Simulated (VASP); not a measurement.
## Vibrations of LaS at several levels of theory

Aim: the vibrations of LaS at the zone centre, at several levels of theory. The starting structure is a measured crystal structure from the Crystallography Open Database.

Method: Kohn-Sham DFT with plane waves and PAW; LDA, PBEsol, PBE, PBEsol + D3(BJ), r2SCAN and r2SCAN + rVV10, in VASP 6.6.1.

## Step 1: Starting point

It takes space group Fm-3m (No. 225, cubic). The conventional cell has a = 5.854 Å, b = 5.854 Å, c = 5.854 Å, α = 90.00°, β = 90.00°, γ = 90.00°. La has 6 S at 2.93 Å nearest. Nearest to S lie 6 La at 2.93 Å. Farther neighbours and most contacts between anions are not listed.

Structure file:

```
La S
1.0
     0.00000    2.92700    2.92700
     2.92700    0.00000    2.92700
     2.92700    2.92700    0.00000
La S
1 1
Direct
  0.00000 0.00000 0.00000
  0.50000 0.50000 0.50000
```

## Step 2: Modes with LDA

LDA, the lowest rung, knows the local density alone. The cell comes from a relaxation at this level, not shown (47.94 Å³).

Contents of INCAR:

```
SYSTEM = LaS
PREC = Accurate
ENCUT = 450
EDIFF = 1E-08
NELM = 100
ISMEAR = 1
SIGMA = 0.15
LREAL = .FALSE.
ALGO = Normal
GGA = CA
NBANDS = 14
LORBIT = 11
LWAVE = .FALSE.
LCHARG = .FALSE.
KPAR = 2
IBRION = 8
ISIF = 2
```

Contents of POSCAR:

```
LaS
1.0
    0.0000000000      2.8832253057      2.8832253057
    2.8832253057      0.0000000000      2.8832253057
    2.8832253057      2.8832253057      0.0000000000
La S
1 1
Direct
    0.0000000000      0.0000000000      0.0000000000
    0.5000000000      0.5000000000      0.5000000000
```

Contents of KPOINTS:

```
Automatic mesh
0
Gamma
10 10 10
0 0 0
```

PAW data sets: La and S (LDA family, release 64).

Run with:

```bash
mpirun -np 2 vasp_std
```

Output:

```text
[banner, memory and clock lines left out]
running    2 mpi-ranks, on    1 nodes
 distrk:  each k-point on    1 cores,    2 groups
 distr:  one band on    1 cores,    1 groups

 POSCAR found type information on POSCAR LaS
 POSCAR found :  2 types and       2 ions
 LDA part: xc-table for (Slater(with rela. corr.)+CA(PZ))
 , standard interpolation
 POSCAR, INCAR and KPOINTS ok, starting setup
 FFT: planning ... GRIDC
 FFT: planning ... GRID_SOFT
 FFT: planning ... GRID
 WAVECAR not read
 entering main loop
       N       E                     dE             d eps       ncg     rms          rms(c)
DAV:   1     0.132912649874E+03    0.13291E+03   -0.56437E+03  1324   0.142E+03
DAV:   2     0.164850554665E+01   -0.13126E+03   -0.12501E+03  1684   0.231E+02
DAV:   3    -0.140382280417E+02   -0.15687E+02   -0.14883E+02  2008   0.100E+02
DAV:   4    -0.149593715978E+02   -0.92114E+00   -0.86987E+00  2284   0.219E+01
DAV:   5    -0.150183896720E+02   -0.59018E-01   -0.58335E-01  2004   0.461E+00    0.533E+00
DAV:   6    -0.148379202016E+02    0.18047E+00   -0.50308E-01  2000   0.343E+00    0.363E+00
DAV:   7    -0.148135851785E+02    0.24335E-01   -0.10830E-01  2316   0.226E+00    0.157E+00
DAV:   8    -0.148106390089E+02    0.29462E-02   -0.18812E-02  2244   0.113E+00    0.289E-01
DAV:   9    -0.148100484225E+02    0.59059E-03   -0.39248E-03  2256   0.562E-01    0.923E-02
DAV:  10    -0.148100258497E+02    0.22573E-04   -0.37632E-04  2202   0.143E-01    0.344E-02
DAV:  11    -0.148100252243E+02    0.62544E-06   -0.25873E-05  2148   0.443E-02    0.178E-02
DAV:  12    -0.148100247819E+02    0.44234E-06   -0.44125E-06  2468   0.194E-02    0.448E-03
DAV:  13    -0.148100247603E+02    0.21621E-07   -0.52323E-07  2158   0.504E-03    0.225E-03
DAV:  14    -0.148100247643E+02   -0.40159E-08   -0.29873E-08  1884   0.137E-03
   1 F= -.14810025E+02 E0= -.14810565E+02  d E =0.161955E-02
 Linear response reoptimize wavefunctions to high precision
DAV:   1    -0.148100247641E+02    0.19509E-09   -0.58922E-09  2208   0.814E-04
DAV:   2    -0.148100247641E+02    0.26830E-10   -0.19736E-10  1384   0.129E-04
 Linear response DOF=           2
 Linear response progress:
  Degree of freedom:   1/  2
       N       E                     dE             d eps       ncg     rms          rms(c)
RMM:   1    -0.255848201536E+00   -0.25585E+00   -0.47393E-01  4855   0.245E+01
RMM:   2    -0.247584508190E+00    0.82637E-02   -0.86686E-02  4813   0.302E+00    0.105E-01
RMM:   3    -0.249554774108E+00   -0.19703E-02   -0.30536E-02  6232   0.123E+00    0.681E-02
RMM:   4    -0.250873716537E+00   -0.13189E-02   -0.92814E-03  7032   0.504E-01    0.646E-02
RMM:   5    -0.252106221414E+00   -0.12325E-02   -0.18304E-03  6425   0.280E-01    0.221E-02
RMM:   6    -0.252381446569E+00   -0.27523E-03   -0.92736E-04  7473   0.139E-01    0.161E-02
RMM:   7    -0.252455914338E+00   -0.74468E-04   -0.38472E-04  6921   0.927E-02    0.104E-02
RMM:   8    -0.252659886143E+00   -0.20397E-03   -0.10596E-04  6795   0.645E-02    0.484E-03
RMM:   9    -0.252780442220E+00   -0.12056E-03   -0.63583E-05  7376   0.395E-02    0.319E-03
RMM:  10    -0.252731618506E+00    0.48824E-04   -0.30466E-05  6884   0.261E-02    0.237E-03
RMM:  11    -0.252757585409E+00   -0.25967E-04   -0.15759E-05  7302   0.159E-02    0.522E-04
RMM:  12    -0.252758859834E+00   -0.12744E-05   -0.98551E-06  7065   0.117E-02    0.281E-04
RMM:  13    -0.252750790043E+00    0.80698E-05   -0.88359E-06  7028   0.896E-03    0.110E-03
RMM:  14    -0.252756536301E+00   -0.57463E-05   -0.66404E-06  7080   0.738E-03    0.716E-04
[...]
RMM:  22    -0.252769232423E+00   -0.85364E-07   -0.68477E-07  7259   0.457E-03    0.275E-05
RMM:  23    -0.252769041197E+00    0.19123E-06   -0.56511E-07  7088   0.454E-03    0.588E-05
RMM:  24    -0.252769053765E+00   -0.12568E-07   -0.50679E-07  7191   0.448E-03    0.689E-05
RMM:  25    -0.252769075250E+00   -0.21485E-07   -0.49848E-07  7118   0.446E-03    0.744E-05
RMM:  26    -0.252769016634E+00    0.58616E-07   -0.37214E-07  7196   0.444E-03    0.861E-05
RMM:  27    -0.252769031078E+00   -0.14444E-07   -0.34749E-07  7167   0.443E-03    0.898E-05
RMM:  28    -0.252769023229E+00    0.78492E-08   -0.31433E-07  7164   0.441E-03    0.950E-05
RMM:  29    -0.252769020740E+00    0.24887E-08   -0.26783E-07  7198   0.440E-03    0.983E-05
 first order change of Fermi-energy  -0.18335E-03
 force on displaced ion       1 direction 1 :  -7.281   0.000   0.000
 Linear response progress:
  Degree of freedom:   2/  2
       N       E                     dE             d eps       ncg     rms          rms(c)
RMM:   1    -0.117814275409E+00   -0.11781E+00   -0.88225E-02  7131   0.197E+00
RMM:   2    -0.106029707580E+00    0.11785E-01   -0.84574E-03  5018   0.875E-01    0.104E-01
RMM:   3    -0.106955887770E+00   -0.92618E-03   -0.21546E-03  6236   0.244E-01    0.420E-02
RMM:   4    -0.107612222242E+00   -0.65633E-03   -0.61075E-04  6123   0.137E-01    0.139E-02
RMM:   5    -0.107650051785E+00   -0.37830E-04   -0.17015E-04  7009   0.503E-02    0.143E-02
RMM:   6    -0.107653770460E+00   -0.37187E-05   -0.43736E-05  6783   0.291E-02    0.283E-03
RMM:   7    -0.107678049877E+00   -0.24279E-04   -0.13300E-05  6918   0.156E-02    0.105E-03
RMM:   8    -0.107685346277E+00   -0.72964E-05   -0.34244E-06  7012   0.938E-03    0.725E-04
RMM:   9    -0.107681074641E+00    0.42716E-05   -0.58882E-06  6925   0.607E-03    0.247E-04
RMM:  10    -0.107682373257E+00   -0.12986E-05   -0.63054E-06  7132   0.432E-03    0.149E-04
RMM:  11    -0.107682579823E+00   -0.20657E-06   -0.58807E-06  6903   0.342E-03    0.172E-04
RMM:  12    -0.107682923692E+00   -0.34387E-06   -0.46426E-06  6958   0.291E-03    0.482E-05
RMM:  13    -0.107682961401E+00   -0.37709E-07   -0.24619E-06  6921   0.259E-03    0.559E-05
RMM:  14    -0.107683089373E+00   -0.12797E-06   -0.18608E-06  6838   0.242E-03    0.107E-05
[...]
RMM:  18    -0.107683097085E+00    0.44294E-08   -0.63488E-07  6806   0.216E-03    0.509E-06
RMM:  19    -0.107683092701E+00    0.43838E-08   -0.44882E-07  6963   0.213E-03    0.951E-06
RMM:  20    -0.107683094585E+00   -0.18842E-08   -0.39468E-07  6898   0.212E-03    0.958E-06
RMM:  21    -0.107683103500E+00   -0.89144E-08   -0.31028E-07  7040   0.211E-03    0.640E-06
RMM:  22    -0.107683104307E+00   -0.80757E-09   -0.24493E-07  7093   0.210E-03    0.559E-06
RMM:  23    -0.107683106052E+00   -0.17445E-08   -0.19676E-07  6965   0.209E-03    0.567E-06
RMM:  24    -0.107683102959E+00    0.30923E-08   -0.20033E-07  6974   0.208E-03    0.887E-06
RMM:  25    -0.107683108078E+00   -0.51186E-08   -0.44646E-08  6957   0.208E-03    0.443E-06
 first order change of Fermi-energy  -0.83572E-05
 force on displaced ion       2 direction 1 :  -7.289   0.000   0.000
 Linear response finished
```

Run time: 5.1 min. Hardware: 2 MPI ranks of AMD EPYC 7R43, shared host; peak memory 0.52 GiB; 9.1 min of CPU time.

The logs omit lines about the potential files and the build; timing stands in the text.

From OUTCAR (step 2):

```text
ion  position               nearest neighbor table
   1  0.000  0.000  0.000-   2 2.88   2 2.88   2 2.88   2 2.88   2 2.88   2 2.88
   2  0.500  0.500  0.500-   1 2.88   1 2.88   1 2.88   1 2.88   1 2.88   1 2.88

  LATTYP: Found a face centered cubic cell.
 ALAT       =     5.7664506114

 Subroutine GETGRP returns: Found 48 space group operations
 (whereof 48 operations were pure point group operations)

The static configuration has the point symmetry O_h .

 Found     47 irreducible k-points:

   k-points           NKPTS =     47   k-points in BZ     NKDIM =     47   number of bands    NBANDS=     14

   dimension x,y,z NGX =    28 NGY =   28 NGZ =   28
   dimension x,y,z NGXF=    56 NGYF=   56 NGZF=   56

   ENCUT  =  450.0 eV  33.07 Ry    5.75 a.u.   7.05  7.05  7.05*2*pi/ulx,y,z

   NELECT =      17.0000    total number of electrons

 k-points in reciprocal lattice and weights: Automatic mesh
   0.00000000  0.00000000  0.00000000       0.001
   0.10000000  0.00000000  0.00000000       0.008
   0.20000000  0.00000000  0.00000000       0.008
   0.30000000  0.00000000  0.00000000       0.008
   0.40000000  0.00000000  0.00000000       0.008
   0.50000000  0.00000000  0.00000000       0.004
   0.10000000  0.10000000  0.00000000       0.006
   0.20000000  0.10000000  0.00000000       0.024
   0.30000000  0.10000000  0.00000000       0.024
[...]
-0.30000000  0.40000000  0.20000000       0.024
  -0.30000000  0.50000000  0.20000000       0.012

 average (electrostatic) potential at core
       1 -94.9496       2 -83.6548

  Total        0.0001885      0.0001885      0.0001885      0.0000000      0.0000000     -0.0000000
  in kB        0.0063007      0.0063007      0.0063007      0.0000000      0.0000000     -0.0000000
  external PRESSURE =       0.0063007 kB  Pullay stress =       0.0000000 kB

  energy-cutoff  :      450.00
  volume of cell :       47.94
      direct lattice vectors                 reciprocal lattice vectors
     0.000000000  2.883225306  2.883225306    -0.173416902  0.173416902  0.173416902
     2.883225306  0.000000000  2.883225306     0.173416902 -0.173416902  0.173416902
     2.883225306  2.883225306  0.000000000     0.173416902  0.173416902 -0.173416902

 POSITION                                       TOTAL-FORCE (eV/Angst)
 -----------------------------------------------------------------------------------
      0.00000      0.00000      0.00000         0.000000     -0.000000     -0.000000
      2.88323      2.88323      2.88323        -0.000000      0.000000      0.000000
 -----------------------------------------------------------------------------------
    total drift:                                0.000000      0.000000      0.000000

 Eigenvectors and eigenvalues of the dynamical matrix
 ----------------------------------------------------

   1 f  =    8.268299 THz    51.951254 2PiTHz  275.800762 cm-1    34.194921 meV
             X         Y         Z           dx          dy          dz
      0.000000  0.000000  0.000000     0.000000    0.432892    0.000000
      2.883225  2.883225  2.883225     0.000000   -0.901446    0.000000

   2 f  =    8.268299 THz    51.951254 2PiTHz  275.800762 cm-1    34.194921 meV
             X         Y         Z           dx          dy          dz
      0.000000  0.000000  0.000000    -0.432892    0.000000    0.000000
      2.883225  2.883225  2.883225     0.901446    0.000000    0.000000

   3 f  =    8.268299 THz    51.951254 2PiTHz  275.800762 cm-1    34.194921 meV
             X         Y         Z           dx          dy          dz
      0.000000  0.000000  0.000000     0.000000    0.000000   -0.432892
      2.883225  2.883225  2.883225     0.000000    0.000000    0.901446

   4 f/i=    0.001723 THz     0.010826 2PiTHz    0.057473 cm-1     0.007126 meV
             X         Y         Z           dx          dy          dz
      0.000000  0.000000  0.000000     0.000000   -0.901446    0.000000
      2.883225  2.883225  2.883225     0.000000   -0.432892    0.000000

   5 f/i=    0.001723 THz     0.010826 2PiTHz    0.057473 cm-1     0.007126 meV
             X         Y         Z           dx          dy          dz
      0.000000  0.000000  0.000000     0.901446    0.000000    0.000000
      2.883225  2.883225  2.883225     0.432892    0.000000    0.000000

   6 f/i=    0.001723 THz     0.010826 2PiTHz    0.057473 cm-1     0.007126 meV
             X         Y         Z           dx          dy          dz
      0.000000  0.000000  0.000000     0.000000    0.000000    0.901446
      2.883225  2.883225  2.883225     0.000000    0.000000    0.432892

 ELASTIC MODULI CONTR FROM IONIC RELAXATION (kBar)
 Direction    XX          YY          ZZ          XY          YZ          ZX
 --------------------------------------------------------------------------------
 XX           0.0000      0.0000      0.0000      0.0000      0.0000      0.0000
 YY           0.0000      0.0000      0.0000      0.0000      0.0000      0.0000
 ZZ           0.0000      0.0000      0.0000      0.0000      0.0000      0.0000
 XY           0.0000      0.0000      0.0000      0.0000      0.0000      0.0000
 YZ           0.0000      0.0000      0.0000      0.0000      0.0000      0.0000
 ZX           0.0000      0.0000      0.0000      0.0000      0.0000      0.0000
 --------------------------------------------------------------------------------
```

This run has no spin polarisation. Its electron count is odd, so without a moment it is a metal by construction. Energies printed during the response cycles are not total energies of the cell.

LDA: the zone-centre mode is T1u 275.8 cm⁻¹.

## Step 3: Modes with LDA at the measured cell

A relaxation of the atoms in the fixed cell, not shown, had nothing to move.

INCAR is that of step 2.

Contents of POSCAR:

```
LaS
1.0
    0.0000000000      2.9270000000      2.9270000000
    2.9270000000      0.0000000000      2.9270000000
    2.9270000000      2.9270000000      0.0000000000
La S
1 1
Direct
    0.0000000000      0.0000000000      0.0000000000
    0.5000000000      0.5000000000      0.5000000000
```

KPOINTS is that of step 2.

Run with:

```bash
mpirun -np 2 vasp_std
```

Output:

```text
[... set-up lines as in an earlier step ...]
 entering main loop
       N       E                     dE             d eps       ncg     rms          rms(c)
DAV:   1     0.135523471762E+03    0.13552E+03   -0.55772E+03  1356   0.140E+03
DAV:   2     0.884346138951E+00   -0.13464E+03   -0.12792E+03  1708   0.229E+02
DAV:   3    -0.137749030992E+02   -0.14659E+02   -0.14289E+02  1884   0.106E+02
DAV:   4    -0.149308247424E+02   -0.11559E+01   -0.89085E+00  2264   0.193E+01
[...]
DAV:  12    -0.147826632744E+02    0.10598E-05   -0.47997E-06  2412   0.205E-02    0.697E-03
DAV:  13    -0.147826631494E+02    0.12505E-06   -0.20576E-06  2356   0.975E-03    0.277E-03
DAV:  14    -0.147826631494E+02   -0.10687E-10   -0.75496E-08  1950   0.211E-03
   1 F= -.14782663E+02 E0= -.14783081E+02  d E =0.125470E-02
 Linear response reoptimize wavefunctions to high precision
DAV:   1    -0.147826631493E+02    0.43656E-10   -0.55036E-09  2026   0.673E-04
DAV:   2    -0.147826631493E+02    0.24329E-10   -0.20612E-10  1420   0.140E-04
 Linear response DOF=           2
 Linear response progress:
[...]
RMM:  33    -0.254022030301E+00    0.24239E-08   -0.19293E-07  7207   0.450E-03    0.256E-05
RMM:  34    -0.254022046541E+00   -0.16240E-07   -0.17024E-07  7169   0.449E-03    0.257E-05
RMM:  35    -0.254022047018E+00   -0.47677E-09   -0.13629E-07  7241   0.449E-03    0.270E-05
 first order change of Fermi-energy  -0.18849E-03
 force on displaced ion       1 direction 1 :  -6.181   0.000   0.000
 Linear response progress:
  Degree of freedom:   2/  2
       N       E                     dE             d eps       ncg     rms          rms(c)
RMM:   1    -0.117631459218E+00   -0.11763E+00   -0.83253E-02  7093   0.191E+00
RMM:   2    -0.106158337479E+00    0.11473E-01   -0.87814E-03  5066   0.858E-01    0.982E-02
RMM:   3    -0.107072202885E+00   -0.91387E-03   -0.22485E-03  6249   0.240E-01    0.400E-02
RMM:   4    -0.107697595311E+00   -0.62539E-03   -0.59481E-04  6144   0.131E-01    0.135E-02
[...]
RMM:  21    -0.107761028864E+00   -0.10263E-07   -0.73139E-07  6953   0.271E-03    0.204E-06
RMM:  22    -0.107761024982E+00    0.38816E-08   -0.51925E-07  6962   0.270E-03    0.169E-06
RMM:  23    -0.107761026110E+00   -0.11279E-08   -0.27087E-07  6831   0.269E-03    0.195E-06
 first order change of Fermi-energy  -0.10953E-04
 force on displaced ion       2 direction 1 :  -6.189   0.000   0.000
 Linear response finished
```

Elapsed: 6.1 min, on 2 MPI ranks; peak memory 0.52 GiB.

From OUTCAR (step 3):

```text
  Total       -1.2177035     -1.2177035     -1.2177035      0.0000000      0.0000000     -0.0000000
  in kB      -38.9003901    -38.9003901    -38.9003901      0.0000000      0.0000000     -0.0000000
  external PRESSURE =     -38.9003901 kB  Pullay stress =       0.0000000 kB

 POSITION                                       TOTAL-FORCE (eV/Angst)
 -----------------------------------------------------------------------------------
      0.00000      0.00000      0.00000        -0.000000     -0.000000     -0.000000
      2.92700      2.92700      2.92700         0.000000      0.000000      0.000000
 -----------------------------------------------------------------------------------
    total drift:                               -0.000000      0.000000      0.000000

[... 1 part as in an earlier step ...]

[... 1 further part left out ...]
```

With LDA at the measured cell the mode is T1u 254.1 cm⁻¹, -21.7 cm⁻¹ from LDA.

[end of part 1 of 2]

[Lines on the potential files, build, host, timing and source positions are cut from VASP's logs without a mark.]

[Logs are printed without paths, hosts, clocks, repeated set-up lines and the standing remarks that a program may print on its own settings, such as how far it seeks lower states.]

[Hosts, paths, dates, database ids (printed as entryN), source tags and the programs' standing remarks are cut or masked in the printed files.]
